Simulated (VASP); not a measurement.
# Si (P6_3/mmc) in VASP: a series of runs, part 3 of 3

VASP 6.6.1. Earlier steps stand in the parts before.

**4. Relaxation of cell and atoms, PBEsol, target pressure 1 GPa, at which the enthalpy is minimised**

This run uses another cell than the first one, of 10.74 Å³/atom, 0.776 times its volume.

INCAR

```
PREC = Accurate
ENCUT = 600
EDIFF = 1E-6
ISMEAR = -1
SIGMA = 0.1
LREAL = False
LASPH = True
NELM = 80
ALGO = Normal
ISIF = 3
LWAVE = False
LCHARG = False
GGA = PS
IBRION = 2
NSW = 80
EDIFFG = -0.02
PSTRESS = 10.0
```

KPOINTS

```
Automatic mesh
0
Gamma
  13 13 7
```

POSCAR

```
Si
1.0
    2.4440000000      0.0000000000      0.0000000000
   -1.2220000000      2.1165660868      0.0000000000
    0.0000000000      0.0000000000      4.1520000000
Si
2
Direct
    0.3333333333      0.6666666667      0.2500000000
    0.6666666667      0.3333333333      0.7500000000
```

Potentials or basis: VASP PAW PBE potentials, release 64 (Si).

Command:

```console
cat potpaw_PBE.64/Si/POTCAR > POTCAR
mpirun -np 1 vasp_std > vasp.out
```

OUTCAR:

```text
PREC = Accurate
   ENCUT = 600
   EDIFF = 1E-6
   ISMEAR = -1
   LREAL = False
   LASPH = True
   NELM = 80
   ISIF = 3
   GGA = PS
   IBRION = 2
   NSW = 80
   EDIFFG = -0.02
   PSTRESS = 10.0

 ion  position               nearest neighbor table
   1  0.333  0.667  0.250-   2 2.51   2 2.51   2 2.51   2 2.51   2 2.51   2 2.51
   2  0.667  0.333  0.750-   1 2.51   1 2.51   1 2.51   1 2.51   1 2.51   1 2.51

  LATTYP: Found a hexagonal cell.
 ALAT       =     2.4440000000
 C/A-ratio  =     1.6988543372

  Lattice vectors:

 A1 = (   2.4440000000,   0.0000000000,   0.0000000000)
 A2 = (  -1.2220000000,   2.1165660868,   0.0000000000)
 A3 = (   0.0000000000,   0.0000000000,   4.1520000000)

Analysis of symmetry for initial positions (statically):
=====================================================================
 Subroutine PRICEL returns:
 Original cell was already a primitive cell.

 Routine SETGRP: Setting up the symmetry group for a
 hexagonal supercell.

 Subroutine GETGRP returns: Found 24 space group operations
 (whereof 12 operations were pure point group operations)
 out of a pool of 24 trial point group operations.

The static configuration has the point symmetry D_3d.
 The point group associated with its full space group is D_6h.

Analysis of symmetry for dynamics (positions and initial velocities):
=====================================================================
 Subroutine PRICEL returns:
 Original cell was already a primitive cell.

 Routine SETGRP: Setting up the symmetry group for a
 hexagonal supercell.

 Subroutine GETGRP returns: Found 24 space group operations
 (whereof 12 operations were pure point group operations)
 out of a pool of 24 trial point group operations.

The dynamic configuration has the point symmetry D_3d.
 The point group associated with its full space group is D_6h.

 Subroutine INISYM returns: Found 24 space group operations
 (whereof 12 operations are pure point group operations),
 and found     1 'primitive' translations

----------------------------------------------------------------------------------------

                                     Primitive cell

  volume of cell :      21.4778

  direct lattice vectors                    reciprocal lattice vectors
     2.444000000  0.000000000  0.000000000     0.409165303  0.236231698  0.000000000
    -1.222000000  2.116566087  0.000000000     0.000000000  0.472463395  0.000000000
     0.000000000  0.000000000  4.152000000     0.000000000  0.000000000  0.240847784

  length of vectors
     2.444000000  2.444000000  4.152000000     0.472463395  0.472463395  0.240847784

  position of ions in fractional coordinates (direct lattice)
     0.333333333  0.666666667  0.250000000
     0.666666667  0.333333333  0.750000000

  ion indices of the primitive-cell ions
   primitive index   ion index
                 1           1
                 2           2

----------------------------------------------------------------------------------------

 KPOINTS: Automatic mesh

Automatic generation of k-mesh.
 Grid dimensions read from file:
 generate k-points for:   13   13    7

 Generating k-lattice:

  Cartesian coordinates                     Fractional coordinates (reciprocal lattice)
     0.031474254  0.018171669  0.000000000     0.076923077  0.000000000  0.000000000
[... 40 lines left out ...]
 [... further k-points ...]
   k-points           NKPTS =     84   k-points in BZ     NKDIM =     84   number of bands    NBANDS=      8
   number of dos      NEDOS =    301   number of ions     NIONS =      2
   total plane-waves  NPLWV =  14400
   dimension x,y,z NGX =    20 NGY =   20 NGZ =   36
   dimension x,y,z NGXF=    40 NGYF=   40 NGZF=   72
   ions per type =               2
   NGX,Y,Z   is equivalent  to a cutoff of  13.60, 13.60, 14.41 a.u.
   NGXF,Y,Z  is equivalent  to a cutoff of  27.21, 27.21, 28.83 a.u.
 SYSTEM =  unknown system
   PREC   = accura    normal or accurate (medium, high low for compatibility)
   ISTART =      0    job   : 0-new  1-cont  2-samecut
   ICHARG =      2    charge: 1-file 2-atom 10-const
   ISPIN  =      1    spin polarized calculation?
   LNONCOLLINEAR =      F non collinear calculations
   LSORBIT =      F    spin-orbit coupling
   LASPH  =      T    aspherical Exc in radial PAW
   ENCUT  =  600.0 eV  44.10 Ry    6.64 a.u.   4.88  4.88  8.29*2*pi/ulx,y,z
   NELM   =     80;   NELMIN=  2; NELMDL= -5     # of ELM steps
   EDIFF  = 0.1E-05   stopping-criterion for ELM
   LREAL  =      F    real-space projection
   EDIFFG = -.2E-01   stopping-criterion for IOM
   NSW    =     80    number of steps for IOM
   IBRION =      2    ionic relax: 0-MD 1-quasi-New 2-CG
   NFREE  =      1    steps in history (QN), initial steepest desc. (CG)
   ISIF   =      3    stress and relaxation
   ISYM   =      2    0-nonsym 1-usesym 2-fastsym
   POTIM  = 0.5000    time-step for ionic-motion
   TEBEG  =    0.0;   TEEND  =   0.0 temperature during run
   PSTRESS=   10.0 pullay stress
   NELECT =       8.0000    total number of electrons
   NUPDOWN=      -1.0000    fix difference up-down
   EMIN   =  10.00;   EMAX   =-10.00  energy-range for DOS
   EFERMI =   0.00;   METHOD = LEGACY
   ISMEAR =    -1;   SIGMA  =   0.10  broadening in eV -4-tet -1-fermi 0-gaus
   EFERMI_NEDOS =   21; number of points for ismear=-14 and -15
   IALGO  =     38    algorithm
   IMIX   =      4    mixing-type and parameters
     AMIX     =   0.40;   BMIX     =  1.00
     AMIX_MAG =   1.60;   BMIX_MAG =  1.00
  volume/ion in A,a.u.               =      10.74        72.47
  Fermi-wavevector in a.u.,A,eV,Ry     =   1.177899  2.225906 18.877348  1.387446
  Thomas-Fermi vector in A             =   2.314237
   LORBIT       =      0    0 simple, 1 ext, 2 COOP (PROOUT), +10 PAW based schemes
   GGA     = PS    functional components
   LHFCALC =     F    Hartree Fock is set to
   AEXX    =    0.0000 exact exchange contribution
   IVDW    =     0    specifies the selected vdW correction
   LEPSILON=     F    determine dielectric tensor
   LRPA    =     F    only Hartree local field effects (RPA)
 conjugate gradient relaxation of ions
 non-spin polarized calculation
  energy-cutoff  :      600.00
  volume of cell :       21.48
 maximum number of plane-waves:       736
 NGX is ok and might be reduce to    20
   NGX =  9   NGY =  9   NGZ = 17

--------------------------------------- Ionic step        1  -------------------------------------------

 number of electron       8.0000000 magnetization

 Free energy of the ion-electron system (eV)
  ---------------------------------------------------
  ext. energy  EPLUGINS =         0.00000000
  ---------------------------------------------------
  free energy    TOTEN  =       -10.01467962 eV

  energy without entropy =       -9.99195521  energy(sigma->0) =      -10.00331742

------------------------ aborting loop because EDIFF is reached ----------------------------------------

  FORCE on cell =-STRESS in cart. coord.  units (eV):
  Direction    XX          YY          ZZ          XY          YZ          ZX
  --------------------------------------------------------------------------------------
  -------------------------------------------------------------------------------------
  Total        6.2088219      6.2088219      6.2250492      0.0000000     -0.0000000      0.0000000
  in kB      463.1582533    463.1582533    464.3687543      0.0000000     -0.0000000      0.0000000
  external PRESSURE =     453.5617536 kB  Pullay stress =      10.0000000 kB
[... 25 lines left out ...]
--------------------------------------- Ionic step        2  -------------------------------------------

 number of electron       8.0000001 magnetization

 E-fermi :   8.6766     XC(G=0): -10.8004

 val. band max:        8.6455890225   @ k =   0.3846   0.1538   0.2857
 cond. band min:       8.7252120519   @ k =   0.2308   0.2308   0.4286
 fundamental gap:      0.0796230295
 Fermi energy:         8.6765647093

 k-point     1 :       0.0000    0.0000    0.0000
  band No.  band energies     occupation
      1      -4.7592      2.00000
      2       0.8701      2.00000
      3       2.2940      2.00000
      4      16.5751      0.00000
      5      16.5751      0.00000
      6      17.7824      0.00000
      7      18.0287      0.00000
      8      18.0287      0.00000
[... 404 lines left out ...]
--------------------------------------- Ionic step        6  -------------------------------------------

 number of electron       8.0000001 magnetization

 Free energy of the ion-electron system (eV)
  ---------------------------------------------------
  ext. energy  EPLUGINS =         0.00000000
  ---------------------------------------------------
  free energy    TOTEN  =       -10.74651604 eV

  energy without entropy =      -10.72358974  energy(sigma->0) =      -10.73505289

 E-fermi :  10.6605     XC(G=0): -11.4112

 val. band max:       10.6532592831   @ k =   0.4615   0.0769   0.0000
 cond. band min:      10.8237655814   @ k =   0.3077   0.1538   0.2857
 fundamental gap:      0.1705062983
 Fermi energy:        10.6604986447

 k-point     1 :       0.0000    0.0000    0.0000
  band No.  band energies     occupation
      1      -4.1694      2.00000
      2       2.5136      2.00000
      3       3.3086      2.00000
      4      19.6363      0.00000
      5      19.6363      0.00000
      6      20.9213      0.00000
      7      20.9213      0.00000
      8      21.6577      0.00000
[... 286 lines left out ...]
  energy  without entropy=      -10.7235897380  energy(sigma->0) =      -10.73505289

  enthalpy is  TOTEN    =       -10.5731619250 eV   P V=        0.1733541132

 reached required accuracy - stopping structural energy minimisation
```

OSZICAR:

```text
N       E                     dE             d eps       ncg     rms          rms(c)
DAV:   1     0.827227711158E+01    0.82723E+01   -0.42605E+03  1344   0.985E+02
DAV:   2    -0.986764435412E+01   -0.18140E+02   -0.17590E+02  1960   0.920E+01
[... 38 lines left out ...]
   5 F= -.10572959E+02 E0= -.10561384E+02  d E =-.352197E-03
       N       E                     dE             d eps       ncg     rms          rms(c)
DAV:   1    -0.107467704917E+02   -0.47543E-03   -0.18017E-02  1800   0.815E-01    0.803E-02
DAV:   2    -0.107465986964E+02    0.17180E-03   -0.33210E-04  1544   0.149E-01    0.440E-02
DAV:   3    -0.107465153818E+02    0.83315E-04   -0.20712E-04  1704   0.810E-02    0.378E-03
DAV:   4    -0.107465160381E+02   -0.65630E-06   -0.67229E-06  1472   0.211E-02
   6 F= -.10573162E+02 E0= -.10561699E+02  d E =-.555503E-03
```

CONTCAR:

```text
Si
   1.00000000000000
     2.6709161028553270   -0.0000000000000000    0.0000000000000000
    -1.3354580514276635    2.3130811963853288   -0.0000000000000000
     0.0000000000000000   -0.0000000000000000    4.4956615487818006
  Si
     2
Direct
     0.3333333332999970    0.6666666667000030    0.2500000000000000
     0.6666666667000030    0.3333333332999970    0.7500000000000000

  0.00000000E+00  0.00000000E+00  0.00000000E+00
  0.00000000E+00  0.00000000E+00  0.00000000E+00
```

Wall time 20 s (1 thread of Intel Xeon 6975P-C (Granite Rapids), shared host); peak memory 0.14 GiB.

What came out:

```yaml
Free_energy: -10.7465 eV
Relaxed_volume: 13.89 Å³/atom
Relaxed_cell: a = 2.671 Å, b = 2.671 Å, c = 4.496 Å, α = 90.00°, β = 90.00°, γ = 120.00°
Space_group_after_relaxing_to_0.05_Å: P6_3/mmc (No. 194)
Energy_change_on_relaxing_the_enthalpy_is_what_falls: -365.9 meV/atom
Ionic_steps: 6
Pressure_after_relaxing: 0.8 GPa
Band_gap_on_the_k_mesh: none (metal or under the smearing width)
```

The path:
| step | energy change (eV) | largest force (eV/Å) | pressure (GPa) | volume (Å³) |
| --- | --- | --- | --- | --- |
| 1 | 0.0000 | 0.0000 | 46.36 | 21.48 |
| 2 | -0.5739 | 0.0000 | -10.25 | 32.38 |
| 3 | -0.7303 | 0.0000 | 1.33 | 27.64 |
| 4 | -0.7312 | 0.0000 | 0.87 | 27.77 |
| 5 | -0.7316 | 0.0000 | 0.84 | 27.77 |
| 6 | -0.7318 | 0.0000 | 0.82 | 27.77 |

Final structure:
```xyz
2
Lattice="2.6709 0.0000 0.0000 -1.3355 2.3131 0.0000 0.0000 0.0000 4.4957" Properties=species:S:1:pos:R:3 pbc="T T T"
Si    0.0000    1.5421    1.1239
Si    1.3355    0.7710    3.3717
```

Levels at points of the mesh, in eV from the Fermi level:
```
           k point  band 2  band 3  band 4  band 5  band 6  band 7
(0.00, 0.00, 0.00)   -8.15   -7.35    8.98    8.98   10.26   10.26
```

Caveat: the cell is relaxed towards a set pressure, so the enthalpy falls and the energy may rise; the volume moved by over 15 % at a fixed basis, so the end points are rough; the PAW data sets were made with another functional, which shifts forces and pressure a little.

**5. Relaxation of cell and atoms, PBEsol, target pressure 1 GPa, at which the enthalpy is minimised**

This run uses another cell than the first one, of 10.74 Å³/atom, 0.776 times its volume.

INCAR

```
SYSTEM = Si
ALGO = Normal
EDIFF = 1E-6
EDIFFG = -0.02
ENCUT = 600
GGA = PS
IBRION = 2
ISIF = 3
ISMEAR = -1
LASPH = .TRUE.
LCHARG = .FALSE.
LREAL = .FALSE.
LWAVE = .FALSE.
NELM = 100
NSW = 80
PREC = Accurate
PSTRESS = 10.0
SIGMA = 0.1
```

KPOINTS

```
k-points
0
G
  13 13 7
  0 0 0
```

POSCAR is that of step 4.

Command:

```console
cat potpaw_PBE.64/Si/POTCAR > POTCAR
mpirun -np 1 vasp_std > vasp.out
```

Run time: 25 s. Hardware: 1 thread of Intel Xeon 6975P-C (Granite Rapids), shared host; peak memory 0.14 GiB.

Results (log left out):

```yaml
Free_energy: -10.7465 eV
Relaxed_volume: 13.89 Å³/atom
Relaxed_cell: a = 2.671 Å, b = 2.671 Å, c = 4.496 Å, α = 90.00°, β = 90.00°, γ = 120.00°
Space_group_after_relaxing_to_0.05_Å: P6_3/mmc (No. 194)
Energy_change_on_relaxing_the_enthalpy_is_what_falls: -365.9 meV/atom
Ionic_steps: 6
Pressure_after_relaxing: 0.8 GPa
Band_gap_on_the_k_mesh: none (metal or under the smearing width)
```

The path:
| step | energy change (eV) | largest force (eV/Å) | pressure (GPa) | volume (Å³) |
| --- | --- | --- | --- | --- |
| 1 | 0.0000 | 0.0000 | 46.36 | 21.48 |
| 2 | -0.5739 | 0.0000 | -10.25 | 32.38 |
| 3 | -0.7303 | 0.0000 | 1.33 | 27.64 |
| 4 | -0.7312 | 0.0000 | 0.87 | 27.77 |
| 5 | -0.7316 | 0.0000 | 0.84 | 27.77 |
| 6 | -0.7318 | 0.0000 | 0.82 | 27.77 |

Final structure:
```cif
data_structure
_symmetry_space_group_name_H-M 'P 1'
_symmetry_Int_Tables_number 1
_cell_length_a 2.6709
_cell_length_b 2.6709
_cell_length_c 4.4957
_cell_angle_alpha 90.000
_cell_angle_beta 90.000
_cell_angle_gamma 120.000
_cell_volume 27.77
loop_
_atom_site_label
_atom_site_type_symbol
_atom_site_fract_x
_atom_site_fract_y
_atom_site_fract_z
_atom_site_occupancy
Si1 Si 0.33333 0.66667 0.25000 1
Si2 Si 0.66667 0.33333 0.75000 1
```

Levels at points of the mesh, in eV from the Fermi level:
```tsv
k point	band 2	band 3	band 4	band 5	band 6	band 7
(0.00, 0.00, 0.00)	-8.15	-7.35	8.98	8.98	10.26	10.26
```

Caveat: the cell is relaxed towards a set pressure, so the enthalpy falls and the energy may rise; the volume moved by over 15 % at a fixed basis, so the end points are rough; the PAW data sets were made with another functional, which shifts forces and pressure a little. Zero-point motion and thermal expansion aren't in these numbers.
